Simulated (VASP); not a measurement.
# PbS (Fm-3m) in VASP: a series of runs

The runs below take PbS through single point, with BLYP, r2SCAN.

All numbers are computed with VASP 6.6.1; they aren't measurements. Logs are shortened: lines on timing, memory, paths and dates and some standing lists are left out, and cuts for length are marked.

## Step 1: Starting point

It takes space group Fm-3m (No. 225, cubic). The conventional cell has a = 5.846 Å, b = 5.846 Å, c = 5.846 Å, α = 90.00°, β = 90.00°, γ = 90.00°. Pb (site symmetry m-3m) has 6 S at 2.92 Å as nearest neighbours. S (site symmetry m-3m) is surrounded by 6 Pb at 2.92 Å.

The cell is a database's computed one.

## Step 2: Single point, BLYP

INCAR

```
SYSTEM = PbS
PREC = Accurate ; ENCUT = 520
EDIFF = 1E-7 ; ISMEAR = 0
SIGMA = 0.01 ; LREAL = .FALSE.
LASPH = .TRUE. ; NELM = 60
ALGO = Normal ; ISIF = 2
LWAVE = .FALSE. ; LCHARG = .FALSE.
GGA = B5 ; ALDAX = 1.0
AGGAX = 1.0 ; AGGAC = 1.0
ALDAC = 0.0 ; NBANDS = 17
```

KPOINTS

```
Automatic mesh
0
G
  12 12 12
  0 0 0
```

POSCAR

```
PbS
1.0
    2.0669181546      1.1933357529      3.3752607693
   -2.0669181546      1.1933357529      3.3752607693
    0.0000000000     -2.3866715059      3.3752607693
Pb S
1 1
Direct
    0.9778184271      0.9778184271      0.9778184271
    0.4777835729      0.4777835729      0.4777835729
```

Potentials or basis: VASP PAW PBE potentials, release 64 (Pb_d, S).

Started as:

```
$ cat potpaw_PBE.64/Pb_d/POTCAR potpaw_PBE.64/S/POTCAR > POTCAR
$ mpirun -np 1 vasp_std > vasp.out
```

OUTCAR:

```text
SYSTEM = PbS
   PREC = Accurate
   ENCUT = 520
   EDIFF = 1E-7
   ISMEAR = 0
   LREAL = .FALSE.
   LASPH = .TRUE.
   NELM = 60
   ISIF = 2
   GGA = B5

 ion  position               nearest neighbor table
   1  0.978  0.978  0.978-   2 2.92   2 2.92   2 2.92   2 2.92   2 2.92   2 2.92
   2  0.478  0.478  0.478-   1 2.92   1 2.92   1 2.92   1 2.92   1 2.92   1 2.92

  LATTYP: Found a face centered cubic cell.
 ALAT       =     5.8461245518

  Lattice vectors:

 A1 = (   2.0669181546,   1.1933357529,   3.3752607693)
 A2 = (  -2.0669181546,   1.1933357529,   3.3752607693)
 A3 = (   0.0000000000,  -2.3866715059,   3.3752607693)

Analysis of symmetry for initial positions (statically):
=====================================================================
 Subroutine PRICEL returns:
 Original cell was already a primitive cell.

 Routine SETGRP: Setting up the symmetry group for a
 face centered cubic supercell.

 Subroutine GETGRP returns: Found  6 space group operations
 (whereof  6 operations were pure point group operations)
 out of a pool of 48 trial point group operations.

The static configuration has the point symmetry C_3v.

Analysis of symmetry for dynamics (positions and initial velocities):
=====================================================================
 Subroutine PRICEL returns:
 Original cell was already a primitive cell.

 Routine SETGRP: Setting up the symmetry group for a
 face centered cubic supercell.

 Subroutine GETGRP returns: Found  6 space group operations
 (whereof  6 operations were pure point group operations)
 out of a pool of 48 trial point group operations.

The dynamic configuration has the point symmetry C_3v.

 Subroutine INISYM returns: Found  6 space group operations
 (whereof  6 operations are pure point group operations),
 and found     1 'primitive' translations

----------------------------------------------------------------------------------------

                                     Primitive cell

  volume of cell :      49.9510

  direct lattice vectors                    reciprocal lattice vectors
     2.066918155  1.193335753  3.375260769     0.241906047  0.139664521  0.098757802
    -2.066918155  1.193335753  3.375260769    -0.241906047  0.139664521  0.098757802
     0.000000000 -2.386671506  3.375260769     0.000000000 -0.279329043  0.098757802

  length of vectors
     4.133834314  4.133834314  4.133834314     0.296273214  0.296273214  0.296273214

  position of ions in fractional coordinates (direct lattice)
     0.977818427  0.977818427  0.977818427
     0.477783573  0.477783573  0.477783573

  ion indices of the primitive-cell ions
   primitive index   ion index
                 1           1
                 2           2

----------------------------------------------------------------------------------------

 KPOINTS: Automatic mesh

Automatic generation of k-mesh.
 Grid dimensions read from file:
 generate k-points for:   12   12   12

 Generating k-lattice:

  Cartesian coordinates                     Fractional coordinates (reciprocal lattice)
     0.020158837  0.011638710  0.008229817     0.083333333  0.000000000 -0.000000000
    -0.020158837  0.011638710  0.008229817     0.000000000  0.083333333 -0.000000000
     0.000000000 -0.023277420  0.008229817     0.000000000  0.000000000  0.083333333

  Length of vectors
     0.024689435  0.024689435  0.024689435

  Shift w.r.t. Gamma in fractional coordinates (k-lattice)
     0.000000000  0.000000000  0.000000000

 Subroutine IBZKPT returns following result:
 ===========================================

 Found    189 irreducible k-points:

 Following reciprocal coordinates:
            Coordinates               Weight
  0.000000  0.000000  0.000000      1.000000
  0.083333  0.000000  0.000000      6.000000
  0.083333  0.083333  0.083333      2.000000
  0.166667  0.000000  0.000000      6.000000
  0.166667  0.166667  0.166667      2.000000
  0.250000  0.000000  0.000000      6.000000
[... 16 lines left out ...]
  0.333333  0.250000  0.333333      6.000000
  0.416667  0.083333 -0.000000     12.000000
 [... further k-points ...]
   k-points           NKPTS =    189   k-points in BZ     NKDIM =    189   number of bands    NBANDS=     17
   number of dos      NEDOS =    301   number of ions     NIONS =      2
   total plane-waves  NPLWV =  32768
   dimension x,y,z NGX =    32 NGY =   32 NGZ =   32
   dimension x,y,z NGXF=    64 NGYF=   64 NGZF=   64
   ions per type =               1   1
   NGX,Y,Z   is equivalent  to a cutoff of  12.87, 12.87, 12.87 a.u.
   NGXF,Y,Z  is equivalent  to a cutoff of  25.74, 25.74, 25.74 a.u.
 SYSTEM =  PbS
   PREC   = accura    normal or accurate (medium, high low for compatibility)
   ISTART =      0    job   : 0-new  1-cont  2-samecut
   ICHARG =      2    charge: 1-file 2-atom 10-const
   ISPIN  =      1    spin polarized calculation?
   LNONCOLLINEAR =      F non collinear calculations
   LSORBIT =      F    spin-orbit coupling
   LASPH  =      T    aspherical Exc in radial PAW
   ENCUT  =  520.0 eV  38.22 Ry    6.18 a.u.   7.69  7.69  7.69*2*pi/ulx,y,z
   NELM   =     60;   NELMIN=  2; NELMDL= -5     # of ELM steps
   EDIFF  = 0.1E-06   stopping-criterion for ELM
   LREAL  =      F    real-space projection
   EDIFFG = 0.1E-05   stopping-criterion for IOM
   NSW    =      0    number of steps for IOM
   IBRION =     -1    ionic relax: 0-MD 1-quasi-New 2-CG
   NFREE  =      0    steps in history (QN), initial steepest desc. (CG)
   ISIF   =      2    stress and relaxation
   ISYM   =      2    0-nonsym 1-usesym 2-fastsym
   POTIM  = 0.5000    time-step for ionic-motion
   TEBEG  =    0.0;   TEEND  =   0.0 temperature during run
   PSTRESS=    0.0 pullay stress
   NELECT =      20.0000    total number of electrons
   NUPDOWN=      -1.0000    fix difference up-down
   EMIN   =  10.00;   EMAX   =-10.00  energy-range for DOS
   EFERMI =   0.00;   METHOD = LEGACY
   ISMEAR =     0;   SIGMA  =   0.01  broadening in eV -4-tet -1-fermi 0-gaus
   EFERMI_NEDOS =   21; number of points for ismear=-14 and -15
   IALGO  =     38    algorithm
   IMIX   =      4    mixing-type and parameters
     AMIX     =   0.40;   BMIX     =  1.00
     AMIX_MAG =   1.60;   BMIX_MAG =  1.00
  volume/ion in A,a.u.               =      24.98       168.54
  Fermi-wavevector in a.u.,A,eV,Ry     =   1.206619  2.280178 19.809107  1.455928
  Thomas-Fermi vector in A             =   2.342280
   LORBIT       =      0    0 simple, 1 ext, 2 COOP (PROOUT), +10 PAW based schemes
   GGA     = B5    functional components
   LHFCALC =     F    Hartree Fock is set to
   AEXX    =    0.0000 exact exchange contribution
   IVDW    =     0    specifies the selected vdW correction
   LEPSILON=     F    determine dielectric tensor
   LRPA    =     F    only Hartree local field effects (RPA)
 non-spin polarized calculation
 Gauss-broadening in eV      SIGMA  =   0.01
  energy-cutoff  :      520.00
  volume of cell :       49.95
 maximum number of plane-waves:      1363
   NGX = 15   NGY = 15   NGZ = 15

 number of electron      20.0000003 magnetization

 Free energy of the ion-electron system (eV)
  ---------------------------------------------------
  ext. energy  EPLUGINS =         0.00000000
  ---------------------------------------------------
  free energy    TOTEN  =        -7.55525960 eV

  energy without entropy =       -7.55525960  energy(sigma->0) =       -7.55525960

 E-fermi :   6.9798     XC(G=0):  -9.3117

 val. band max:        6.8779474711   @ k =   0.5000   0.0000   0.0000
 cond. band min:       7.2002395626   @ k =   0.5000   0.5000   0.5000
 fundamental gap:      0.3222920915
 Fermi energy:         6.9798210127

 k-point     1 :       0.0000    0.0000    0.0000
  band No.  band energies     occupation
      1     -10.0733      2.00000
      2     -10.0733      2.00000
      3     -10.0733      2.00000
      4     -10.0615      2.00000
      5     -10.0615      2.00000
      6      -7.1312      2.00000
[... 9 lines left out ...]
     16      13.6568      0.00000
     17      15.7728      0.00000

 k-point     2 :       0.0833    0.0000    0.0000
  band No.  band energies     occupation
      1     -10.0729      2.00000
      2     -10.0715      2.00000
      3     -10.0715      2.00000
      4     -10.0622      2.00000
      5     -10.0622      2.00000
      6      -7.0675      2.00000
[... 9 lines left out ...]
     16      13.8431      0.00000
     17      16.3787      0.00000

 k-point     3 :       0.0833    0.0833    0.0833
  band No.  band energies     occupation
      1     -10.0729      2.00000
      2     -10.0715      2.00000
      3     -10.0715      2.00000
      4     -10.0622      2.00000
      5     -10.0622      2.00000
      6      -7.0675      2.00000
[... 9 lines left out ...]
     16      13.8431      0.00000
     17      16.3789      0.00000

 k-point     4 :       0.1667    0.0000    0.0000
  band No.  band energies     occupation
      1     -10.0742      2.00000
      2     -10.0742      2.00000
      3     -10.0721      2.00000
      4     -10.0566      2.00000
      5     -10.0566      2.00000
      6      -6.8818      2.00000
[... 9 lines left out ...]
     16      14.2682      0.00000
     17      17.6832      0.00000
[... 343 lines left out ...]
      1     -10.0993      2.00000
      2     -10.0819      2.00000
      3     -10.0712      2.00000
      4     -10.0414      2.00000
      5     -10.0289      2.00000
      6      -6.3062      2.00000
[... 9 lines left out ...]
     16      16.0436      0.00000
     17      19.2718      0.00000

 k-point    23 :       0.3333    0.2500    0.3333
  band No.  band energies     occupation
      1     -10.0993      2.00000
      2     -10.0819      2.00000
      3     -10.0712      2.00000
      4     -10.0414      2.00000
      5     -10.0289      2.00000
      6      -6.3062      2.00000
[... 9 lines left out ...]
     16      16.0436      0.00000
     17      19.2725      0.00000

 k-point    24 :       0.4167    0.0833   -0.0000
  band No.  band energies     occupation
      1     -10.1067      2.00000
      2     -10.0902      2.00000
      3     -10.0693      2.00000
      4     -10.0308      2.00000
      5     -10.0197      2.00000
      6      -5.9661      2.00000
[... 9 lines left out ...]
     16      16.8079      0.00000
     17      18.4974      0.00000

 [... further k-points ...]

------------------------ aborting loop because EDIFF is reached ----------------------------------------

  FORCE on cell =-STRESS in cart. coord.  units (eV):
  Direction    XX          YY          ZZ          XY          YZ          ZX
  --------------------------------------------------------------------------------------
  -------------------------------------------------------------------------------------
  Total        2.9086876      2.9086876      2.9085767      0.0000000     -0.0000000      0.0000000
  in kB       93.2960281     93.2960281     93.2924680      0.0000000     -0.0000000      0.0000000
  external PRESSURE =      93.2948414 kB  Pullay stress =       0.0000000 kB

 VOLUME and BASIS-vectors are now :
 -----------------------------------------------------------------------------
  energy-cutoff  :      520.00
  volume of cell :       49.95
      direct lattice vectors                 reciprocal lattice vectors
     2.066918155  1.193335753  3.375260769     0.241906047  0.139664521  0.098757802
    -2.066918155  1.193335753  3.375260769    -0.241906047  0.139664521  0.098757802
     0.000000000 -2.386671506  3.375260769     0.000000000 -0.279329043  0.098757802

 POSITION                                       TOTAL-FORCE (eV/Angst)
 -----------------------------------------------------------------------------------
      0.00000     -0.00000      9.90118         0.000000      0.000000     -0.000522
      0.00000     -0.00000      4.83793         0.000000     -0.000000      0.000522
 -----------------------------------------------------------------------------------
    total drift:                               -0.000000      0.000000     -0.000232

  FREE ENERGIE OF THE ION-ELECTRON SYSTEM (eV)
  ---------------------------------------------------
  free  energy   TOTEN  =        -7.5552596021 eV

  energy  without entropy=       -7.5552596021  energy(sigma->0) =       -7.55525960
```

It took 1.9 min on 1 thread of Intel Xeon Platinum 8488C (Sapphire Rapids), shared host; peak memory 0.28 GiB.

What came out:

```
Free energy            : -7.5553 eV
Pressure               : 9.3 GPa
Band gap on the k mesh : 0.32 eV, direct
```

Levels at points of the mesh, in eV from the valence-band top:
| k point | band 7 | band 8 | band 9 | band 10 | band 11 | band 12 | band 13 | band 14 |
| --- | --- | --- | --- | --- | --- | --- | --- | --- |
| (0.00, 0.00, 0.00) | -6.07 | -2.42 | -2.42 | -2.42 | 5.21 | 5.21 | 5.21 | 6.78 |
| (0.50, 0.00, 0.00) | -9.19 | -1.97 | -1.97 | 0.00 | 0.32 | 1.82 | 1.82 | 9.01 |
| (0.50, 0.50, 0.50) | -9.19 | -1.97 | -1.97 | 0.00 | 0.32 | 1.82 | 1.82 | 9.01 |
| (0.50, 0.50, 0.00) | -7.40 | -5.52 | -3.73 | -3.73 | 3.93 | 5.69 | 5.74 | 5.74 |

Caveat: the PAW data sets were made with another functional, which shifts forces and pressure a little; spin-orbit coupling is left out, which as a rule narrows the gap of such compounds by several tenths of an eV.

## Step 3: Single point, r2SCAN

POSCAR is that of step 2.

INCAR.step1

```
ALGO = Normal
EDIFF = 1E-4
ENCUT = 520
GGA = PE
ISMEAR = 0
LASPH = T
LCHARG = F
LREAL = F
LWAVE = T
NBANDS = 17
NELM = 100
PREC = Accurate
SIGMA = 0.01
```

INCAR.step2

```
ALGO = Normal
EDIFF = 1E-6
ENCUT = 520
ISIF = 2
ISMEAR = 0
ISTART = 1
LASPH = T
LCHARG = T
LELF = T
LMIXTAU = T
LREAL = F
LVHAR = T
LWAVE = F
METAGGA = R2SCAN
NBANDS = 17
NELM = 100
PREC = Accurate
SIGMA = 0.01
```

KPOINTS

```
k-points
0
Gamma
  12 12 12
```

Potentials or basis: VASP PAW PBE potentials, release 64 (Pb_d, S).

Started as:

```
$ cat potpaw_PBE.64/Pb_d/POTCAR potpaw_PBE.64/S/POTCAR > POTCAR
$ cp INCAR.step1 INCAR
$ mpirun -np 1 vasp_std > vasp.out
$ cp INCAR.step2 INCAR
$ mpirun -np 1 vasp_std > vasp.out
```

Wall time 4.8 min (1 thread of Intel Xeon Platinum 8488C (Sapphire Rapids), shared host); peak memory 0.29 GiB.

It converged, with:

| Item | Value |
| --- | --- |
| Free energy | -65.5678 eV |
| Pressure | 4.3 GPa |
| Band gap on the k mesh | 0.44 eV, direct |

Levels at points of the mesh, in eV from the valence-band top:
```tsv
k point	band 7	band 8	band 9	band 10	band 11	band 12	band 13	band 14
(0.00, 0.00, 0.00)	-6.09	-2.64	-2.64	-2.64	5.62	5.62	5.62	6.94
(0.50, 0.00, 0.00)	-9.47	-2.20	-2.20	0.00	0.44	2.00	2.00	9.16
(0.50, 0.50, 0.50)	-9.47	-2.20	-2.20	0.00	0.44	2.00	2.00	9.16
(0.50, 0.50, 0.00)	-7.51	-5.86	-4.00	-4.00	3.88	6.10	6.20	6.20
```

Caveat: the PAW data sets were made with another functional, which shifts forces and pressure a little; spin-orbit coupling is left out, which as a rule narrows the gap of such compounds by several tenths of an eV.
